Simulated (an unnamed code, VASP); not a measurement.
# Cross-check of CuAs2O4 (Trippkeite) between VASP and the unnamed code

Aim: how closely do two programs agree when they are given the same cell, functional and k mesh? The cell is taken from a series of runs on this material, whose earlier steps may have relaxed, scaled, displaced or heated it; both programs get it as it stands.

Main program and level: unnamed code; plane waves, with VASP 6.6.1 beside it; PBEsol, DFT+U.

### 1. The structure

Symmetry: P4_2/mbc, No. 135, tetragonal system. Conventional cell: a = 8.592 Å, b = 8.592 Å, c = 5.573 Å, α = 90.00°, β = 90.00°, γ = 90.00°. Cu has 6 O at 1.95 to 2.47 Å nearest. As has 3 O at 1.76 to 1.81 Å nearest. Nearest to O lie 2 As at 1.81 Å and 1 Cu at 2.47 Å. Nearest to O lie 1 As at 1.76 Å and 2 Cu at 1.95 Å. Farther neighbours and most contacts between anions are not listed.

### 2. The unnamed code: single point, PBEsol, DFT+U

The unnamed code runs on its default PAW (the set named soft_2) files.

A single point takes one fixed geometry, so differences don't come from the geometry; what else differs is listed under the comparison.

input.yaml

```yaml
crystal:
  lattice:
    - [8.592, 0.0, 0.0]
    - [0.0, 8.592, 0.0]
    - [0.0, 0.0, 5.573]
  atoms:
    - { symbol: Cu, position: [0.0, 0.5, 0.25], spin: 1.0 }
    - { symbol: Cu, position: [0.5, 0.0, 0.75], spin: -1.0 }
    - { symbol: Cu, position: [0.0, 0.5, 0.75], spin: 1.0 }
    - { symbol: Cu, position: [0.5, 0.0, 0.25], spin: -1.0 }
    - { symbol: As, position: [0.2008, 0.1613, 0.0] }
    - { symbol: As, position: [0.8387, 0.2008, 0.5] }
    - { symbol: As, position: [0.7992, 0.8387, 0.0] }
    - { symbol: As, position: [0.1613, 0.7992, 0.5] }
    - { symbol: As, position: [0.7008, 0.3387, 0.0] }
    - { symbol: As, position: [0.3387, 0.2992, 0.5] }
    - { symbol: As, position: [0.2992, 0.6613, 0.0] }
    - { symbol: As, position: [0.6613, 0.7008, 0.5] }
    - { symbol: O, position: [0.7034, 0.2034, 0.25] }
    - { symbol: O, position: [0.7966, 0.7034, 0.75] }
    - { symbol: O, position: [0.2966, 0.7966, 0.25] }
    - { symbol: O, position: [0.2034, 0.2966, 0.75] }
    - { symbol: O, position: [0.2966, 0.7966, 0.75] }
    - { symbol: O, position: [0.2034, 0.2966, 0.25] }
    - { symbol: O, position: [0.7034, 0.2034, 0.75] }
    - { symbol: O, position: [0.7966, 0.7034, 0.25] }
    - { symbol: O, position: [0.0971, 0.6246, 0.0] }
    - { symbol: O, position: [0.3754, 0.0971, 0.5] }
    - { symbol: O, position: [0.9029, 0.3754, 0.0] }
    - { symbol: O, position: [0.6246, 0.9029, 0.5] }
    - { symbol: O, position: [0.5971, 0.8754, 0.0] }
    - { symbol: O, position: [0.8754, 0.4029, 0.5] }
    - { symbol: O, position: [0.4029, 0.1246, 0.0] }
    - { symbol: O, position: [0.1246, 0.5971, 0.5] }
magnetization:
  spin_polarized: true
kpoints:
  mp_grid: { grid: [4, 4, 6] }
hamiltonian:
  xc: pbesol
  hubbard:
    occupation_matrices:
      a0_more:
        matrix:
          - [0.9956, 0.0, 0.0, 0.0, -0.0033]
          - [0.0, 0.9947, -0.0024, 0.0, 0.0]
          - [0.0, -0.0024, 0.9947, 0.0, 0.0]
          - [0.0, 0.0, 0.0, 0.9976, 0.0]
          - [-0.0033, 0.0, 0.0, 0.0, 0.9923]
      a0_less:
        matrix:
          - [0.9953, 0.0, 0.0, 0.0, -0.004]
          - [0.0, 0.6814, -0.3158, 0.0, 0.0]
          - [0.0, -0.3158, 0.6814, 0.0, 0.0]
          - [0.0, 0.0, 0.0, 0.9978, 0.0]
          - [-0.004, 0.0, 0.0, 0.0, 0.9912]
      a1_more:
        matrix:
          - [0.9956, 0.0, 0.0, 0.0, 0.0033]
          - [0.0, 0.9947, 0.0024, 0.0, 0.0]
          - [0.0, 0.0024, 0.9947, 0.0, 0.0]
          - [0.0, 0.0, 0.0, 0.9976, 0.0]
          - [0.0033, 0.0, 0.0, 0.0, 0.9923]
      a1_less:
        matrix:
          - [0.9953, 0.0, 0.0, 0.0, 0.004]
          - [0.0, 0.6814, 0.3158, 0.0, 0.0]
          - [0.0, 0.3158, 0.6814, 0.0, 0.0]
          - [0.0, 0.0, 0.0, 0.9978, 0.0]
          - [0.004, 0.0, 0.0, 0.0, 0.9912]
      a2_more:
        matrix:
          - [0.9956, 0.0, 0.0, 0.0, -0.0033]
          - [0.0, 0.9947, -0.0024, 0.0, 0.0]
          - [0.0, -0.0024, 0.9947, 0.0, 0.0]
          - [0.0, 0.0, 0.0, 0.9976, 0.0]
          - [-0.0033, 0.0, 0.0, 0.0, 0.9923]
      a2_less:
        matrix:
          - [0.9953, 0.0, 0.0, 0.0, -0.004]
          - [0.0, 0.6814, -0.3158, 0.0, 0.0]
          - [0.0, -0.3158, 0.6814, 0.0, 0.0]
          - [0.0, 0.0, 0.0, 0.9978, 0.0]
          - [-0.004, 0.0, 0.0, 0.0, 0.9912]
      a3_more:
        matrix:
          - [0.9956, 0.0, 0.0, 0.0, 0.0033]
          - [0.0, 0.9947, 0.0024, 0.0, 0.0]
          - [0.0, 0.0024, 0.9947, 0.0, 0.0]
          - [0.0, 0.0, 0.0, 0.9976, 0.0]
          - [0.0033, 0.0, 0.0, 0.0, 0.9923]
      a3_less:
        matrix:
          - [0.9953, 0.0, 0.0, 0.0, 0.004]
          - [0.0, 0.6814, 0.3158, 0.0, 0.0]
          - [0.0, 0.3158, 0.6814, 0.0, 0.0]
          - [0.0, 0.0, 0.0, 0.9978, 0.0]
          - [0.004, 0.0, 0.0, 0.0, 0.9912]
    sites:
      - { site: 0, l: d, u_eff: 6.0, starting_ns: [{ spin: up, occupation_matrix: a0_more }, { spin: down, occupation_matrix: a0_less }] }
      - { site: 1, l: d, u_eff: 6.0, starting_ns: [{ spin: up, occupation_matrix: a1_less }, { spin: down, occupation_matrix: a1_more }] }
      - { site: 2, l: d, u_eff: 6.0, starting_ns: [{ spin: up, occupation_matrix: a2_more }, { spin: down, occupation_matrix: a2_less }] }
      - { site: 3, l: d, u_eff: 6.0, starting_ns: [{ spin: up, occupation_matrix: a3_less }, { spin: down, occupation_matrix: a3_more }] }
scf:
  occupations: { method: fermi_dirac, width: 0.02 }
  lower_state_search: "off"
checkpoint:
  write: ground.run
  compress: false
  write_wavefunctions: false
  write_every: 100000
```

Started as:

```sh
$ dft run input.yaml --threads 32 --pin off --max-ram 143360MiB --backend cuda --events-out ev --progress --plain --runs-dir out
```

Numbers of over 12 decimals in the logs are rounded to 6 here.

The log of the run:

```text
Cu: projections on atomic orbitals take those of the free atom [Ne] 3s2 3p6 3d10 4s1, of charge +0.00 (hamiltonian.pseudopotentials.projection_atoms); the dataset's partial waves leave at most 2.0e-6 of an orbital's norm unspanned inside its sphere
As: projections on atomic orbitals take those of the free atom [Ar] 3d10 4s2 4p3, of charge +0.00 (hamiltonian.pseudopotentials.projection_atoms); the dataset's partial waves leave at most 1.7e-6 of an orbital's norm unspanned inside its sphere
O: projections on atomic orbitals take those of the free atom [He] 2s2 2p4, of charge +0.00 (hamiltonian.pseudopotentials.projection_atoms); the dataset's partial waves leave at most 1.9e-8 of an orbital's norm unspanned inside its sphere
Engine: dft, aarch64-unknown-linux-gnu
Pseudopotentials: kind: paw
Pseudopotential: Cu, paw, valence charge 19, recommended cutoff 420 eV (normal), Cu.paw
Pseudopotential: As, paw, valence charge 15, recommended cutoff 420 eV (normal), As.paw
Pseudopotential: O, paw, valence charge 6, recommended cutoff 420 eV (normal), O.paw
Functional definition: PBEsol
  exchange = pbesol_x
  correlation = pbesol_c
concurrent solve slots: 28 of 32 are kept, ahead of what memory takes: no pass of the eigensolver takes more rounds on 28
[...]
Crystal: 28 atoms, lattice volume = 411.413 Å³
Basis set: ecut = 420 eV, 8043 PW (Γ)
Bands: 178, of which v1, the nominal top of the filled ones, is band 146 counted from 1 (145 counted from 0)
Symmetry: 8 space group operations
Space group: Cccm (ITA 66), of the structure as read, at distance tolerance 7.4e-5 Å
Magnetic group: BNS 135.486 (UNI 1146), of the structure as read, at distance tolerance 7.4e-5 Å
k-points: 28 of 96
Non-local potential: Cu, projectors of the file, l = 0: 3, l = 1: 2, l = 2: 3, l = 3: 1
Non-local potential: As, projectors of the file, l = 0: 2, l = 1: 2, l = 2: 3, l = 3: 1
Non-local potential: O, projectors of the file, l = 0: 2, l = 1: 2, l = 2: 1
PAW form: soft (Blöchl's): semilocal exchange-correlation on the pseudo side does not see the compensation charge
PAW frozen core: Cu, regenerated for the run's functional, and the local potential with it (the file was generated under x = pbe(κ = 0.804, μ = 0.219515), c = pbe(β = 0.066725))
PAW frozen core: As, regenerated for the run's functional, and the local potential with it (the file was generated under x = pbe(κ = 0.804, μ = 0.219515), c = pbe(β = 0.066725))
PAW frozen core: O, regenerated for the run's functional, and the local potential with it (the file was generated under x = pbe(κ = 0.804, μ = 0.219515), c = pbe(β = 0.066725))
PAW one-centre angular grid: Cu, 590 points (default); XC on 64 Gauss nodes
PAW one-centre angular grid: As, 590 points (default); XC on 64 Gauss nodes
PAW one-centre angular grid: O, 110 points (default); XC on 64 Gauss nodes
Initial density: superposition of atomic densities (chi_scale 0.1, normalization cell, long waves kept (reshape's long-wave potential 0.06 eV rms))
Starting moments: Σ|m| = 4 μB on 4 of 28 sites
Starting magnetic order: altermagnet, d-wave, planar spin-momentum locking; spin-degenerate planes through Γ normal to [0 1 0], [1 0 0] of the run's lattice
Initial wavefunctions: pseudopotential atomic-orbital guess
[...]
Functional: x = pbesol(κ = 0.804, μ = 0.123457), c = pbesol(β = 0.046)
SCF iter   1: F=—  HF=-73818.326588 eV  |F-HF|=—  |Δ(HF+E_count)|=         —  Δρ=3.72e-2 (↑3.72e-2 ↓3.72e-2)  dr2=1.21e1  dr2_m=1.71e0  M=0.000 μB ∫|m|=4.067 μB  β_m=0.30  ethr=3.10e-3  ⟨swp⟩=6.0  Hψ=33824  notcnv=0  defer=392
preconditioner: auto → Resta (q_TF=auto, 2.577 Å⁻¹)  ε∞=4.4  [insulator: Δε(μ)=0.352 eV  Ē_g=13.311 eV  σ=0.020 eV  W_gap=1.00  n_scr=128 (ndim 8)  ℏωp=24.6 eV  f_vac=0.141  D(μ)=0.00/eV (n_scr^D=0)  ε∞_Penn≈4.4]
spin=Collinear: Resta preconditioning applied to the charge; magnetization (m = ρ↑ − ρ↓) channel mixes plain (no charge-response kernel on spin).
SCF iter   2: F=—  HF=-73816.876073 eV  |F-HF|=—  |Δ(HF+E_count)|=    1.45e0  Δρ=2.49e-2 (↑2.49e-2 ↓2.49e-2)  dr2=4.85e0  dr2_m=5.71e-1  M=-0.000 μB ∫|m|=4.136 μB  β_m=0.30  ethr=3.10e-3  ⟨swp⟩=2.0  Hψ=15050  notcnv=0  defer=1296
[...]
SCF iter   9: F=—  HF=-73816.595549 eV  |F-HF|=—  |Δ(HF+E_count)|=   2.56e-3  Δρ=1.66e-4 (↑1.66e-4 ↓1.66e-4)  dr2=9.62e-5  dr2_m=7.19e-5  M=0.000 μB ∫|m|=4.277 μB  β_m=0.30  ethr=3.31e-7  ⟨swp⟩=2.0  Hψ=16786  notcnv=0  defer=1420
Mixer restart at iter 9: flushing history
spin-set hold released at iteration 9 (site moments contracting): the magnetisation degrees of freedom join the quasi-Newton model from the next iteration; the mixer history was flushed
SCF iter  10: F=—  HF=-73816.599313 eV  |F-HF|=—  |Δ(HF+E_count)|=   3.76e-3  Δρ=1.35e-4 (↑1.35e-4 ↓1.35e-4)  dr2=9.78e-5  dr2_m=3.35e-5  M=0.000 μB ∫|m|=4.277 μB  β_m=0.65  ethr=3.30e-8  ⟨swp⟩=2.0  Hψ=16694  notcnv=0  defer=1420
SCF iter  11: F=—  HF=-73816.602787 eV  |F-HF|=—  |Δ(HF+E_count)|=   3.47e-3  Δρ=2.33e-4 (↑2.33e-4 ↓2.33e-4)  dr2=4.35e-4  dr2_m=3.11e-6  M=0.000 μB ∫|m|=4.277 μB  β_m=0.57  ethr=3.30e-8  ⟨swp⟩=3.0  Hψ=20338  notcnv=0  defer=1420
SCF iter  12: F=—  HF=-73816.602623 eV  |F-HF|=—  |Δ(HF+E_count)|=   1.63e-4  Δρ=1.74e-4 (↑1.74e-4 ↓1.74e-4)  dr2=2.73e-4  dr2_m=3.94e-5  M=0.000 μB ∫|m|=4.278 μB  β_m=0.65  ethr=3.30e-8  ⟨swp⟩=2.4  Hψ=17894  notcnv=0  defer=1420
SCF iter  13: F=—  HF=-73816.602594 eV  |F-HF|=—  |Δ(HF+E_count)|=   2.88e-5  Δρ=6.37e-5 (↑6.37e-5 ↓6.37e-5)  dr2=4.18e-5  dr2_m=4.92e-6  M=0.000 μB ∫|m|=4.278 μB  β_m=0.60  ethr=3.30e-8  ⟨swp⟩=2.0  Hψ=17072  notcnv=0  defer=1420
SCF iter  14: F=—  HF=-73816.602588 eV  |F-HF|=—  |Δ(HF+E_count)|=   6.73e-6  Δρ=9.22e-6 (↑9.22e-6 ↓9.21e-6)  dr2=1.10e-6  dr2_m=1.43e-7  M=0.000 μB ∫|m|=4.278 μB  β_m=0.75  ethr=1.43e-8  ⟨swp⟩=2.0  Hψ=13139  notcnv=0  defer=1420
SCF iter  15: F=—  HF=-73816.602588 eV  |F-HF|=—  |Δ(HF+E_count)|=   2.16e-7  Δρ=4.56e-6 (↑4.56e-6 ↓4.56e-6)  dr2=1.90e-7  dr2_m=8.61e-10  M=0.000 μB ∫|m|=4.278 μB  β_m=0.88  ethr=3.77e-10  ⟨swp⟩=2.0  Hψ=16500  notcnv=0  defer=1420
SCF iter  16: F=—  HF=-73816.602588 eV  |F-HF|=—  |Δ(HF+E_count)|=   1.15e-7  Δρ=3.30e-6 (↑3.30e-6 ↓3.30e-6)  dr2=1.53e-7  dr2_m=1.02e-10  M=0.000 μB ∫|m|=4.278 μB  β_m=0.72  ethr=3.42e-11  ⟨swp⟩=3.0  Hψ=25644  notcnv=0
SCF iter  17: F=-73816.602588 eV  HF=-73816.602588 eV  |F-HF|=5.03e-9  |Δ(HF+E_count)|=   3.79e-8  Δρ=4.93e-7 (↑4.87e-7 ↓4.93e-7)  dr2=4.34e-9  dr2_m=1.50e-10  M=0.000 μB ∫|m|=4.278 μB  ethr=3.42e-11  ⟨swp⟩=1.8  Hψ=24752  notcnv=0
SCF 1 converged in 17 iterations: F = -73816.602588 eV  dr2 = 4.34e-9
  greatest PAW one-centre occupation: 1.000 electrons in one spin orbital (limit 2), on the Cu atom at site 2 (counted from 0), in its partial waves of l = 0
SCF converged after 17 iterations
Magnetization: 0.0000 μB (146.0000 up, 146.0000 down)
Absolute magnetization: 4.2182 μB (∫|ρ↑−ρ↓|, with the PAW one-centre terms)
Spin contamination: 2.0042 ħ² per cell (⟨S²⟩ above its minimum at these occupations)
Per-site moments (μB) at R_I (Å): [(0.669108, 0.802339), (-0.669108, 0.802339), (0.669108, 0.802339), (-0.669108, 0.802339), (-0.000876274, 0.727997), (0.000876273, 0.727997), (-0.000876274, 0.727997), (0.000876273, 0.727997), (0.000876273, 0.727997), (-0.000876274, 0.727997), (0.000876273, 0.727997), (-0.000876274, 0.727997), (0.014347, 0.748553), (-0.014347, 0.748553), (0.014347, 0.748553), (- [...]
Free energy (F): -73816.602588 eV
Harris-Foulkes:  -73816.602588 eV  (|F-HF|=5.03e-9)
Internal energy: -73816.602588 eV  (E = F + TS)
E sigma→0 (E₀):  -73816.602588 eV
Fermi energy:    7.083647 eV
--- Per-component energies (eV) ---
  E_band       = -4799.970592
  E_kinetic    = 4798.392714
  E_local      = -50420.502866  (includes V_loc(G=0)·N_el)
  E_nonlocal   = -2981.868516
  E_hartree    = 23500.492765
  E_xc         = -2134.122201
  E_vxc        = -2568.624014  (∫ρ·V_xc dr)
  E_hubbard    = 3.298396  (on-site DFT+U / exact-exchange correction)
  E_vhub       = -105.264192  (the Hubbard potential's part of the band-sum identity)
  E_paw        = -23292.047043  (= ΣΔE_a)
  E_vpaw       = -523.129759  (= ΣTr[D̂ρ^β])
  E_aug_tail   = 0.040695  (compensation charges beyond the density's cutoff)
  E_ewald      = -23299.407376
  E_core_change = 9.120845  (= ΣΔE_core)
  E_smearing   = -0.000000  (= −TS)
  E_closure    = 0.000000  (closes the sum)
  Σ components = -73816.602588   (vs F -73816.602588, Δ=0.00e0)
--- Specified on-site occupations, and those of the state reported ---
  electrons in the specified blocks: 37.2880 specified, 37.2870 found
  site 1 (l=d) ↑: largest change of an orbital's occupation 0.0007; electrons 4.3471 specified, 4.3472 found; spectral distance 0.0008
  site 3 (l=d) ↑: largest change of an orbital's occupation 0.0007; electrons 4.3471 specified, 4.3472 found; spectral distance 0.0008
  site 0 (l=d) ↓: largest change of an orbital's occupation 0.0007; electrons 4.3471 specified, 4.3472 found; spectral distance 0.0008
  site 2 (l=d) ↓: largest change of an orbital's occupation 0.0007; electrons 4.3471 specified, 4.3472 found; spectral distance 0.0008
  site 2 (l=d) ↑: largest change of an orbital's occupation 0.0005; electrons 4.9749 specified, 4.9745 found; spectral distance 0.0005
  site 0 (l=d) ↑: largest change of an orbital's occupation 0.0005; electrons 4.9749 specified, 4.9745 found; spectral distance 0.0005
  site 1 (l=d) ↓: largest change of an orbital's occupation 0.0005; electrons 4.9749 specified, 4.9745 found; spectral distance 0.0005
  site 3 (l=d) ↓: largest change of an orbital's occupation 0.0005; electrons 4.9749 specified, 4.9745 found; spectral distance 0.0005
Occupation matrices written to <dir>
```

It took 3.2 s on 1 × NVIDIA GB200 with 32 threads of Arm Neoverse V2, shared host; peak memory 1.7 GiB.

(Part 1 of 2 ends here.)

[Lines on the potential files, build, host, timing and source positions are cut from VASP's logs without a mark.]

[Logs are printed without paths, hosts, clocks, repeated set-up lines and the standing remarks that a program may print on its own settings, such as how far it seeks lower states.]

[Hosts, paths, dates, database ids (printed as entryN), source tags and the programs' standing remarks are cut or masked in the printed files.]

[VASP runs that did not converge can be left out without a line of their own.]
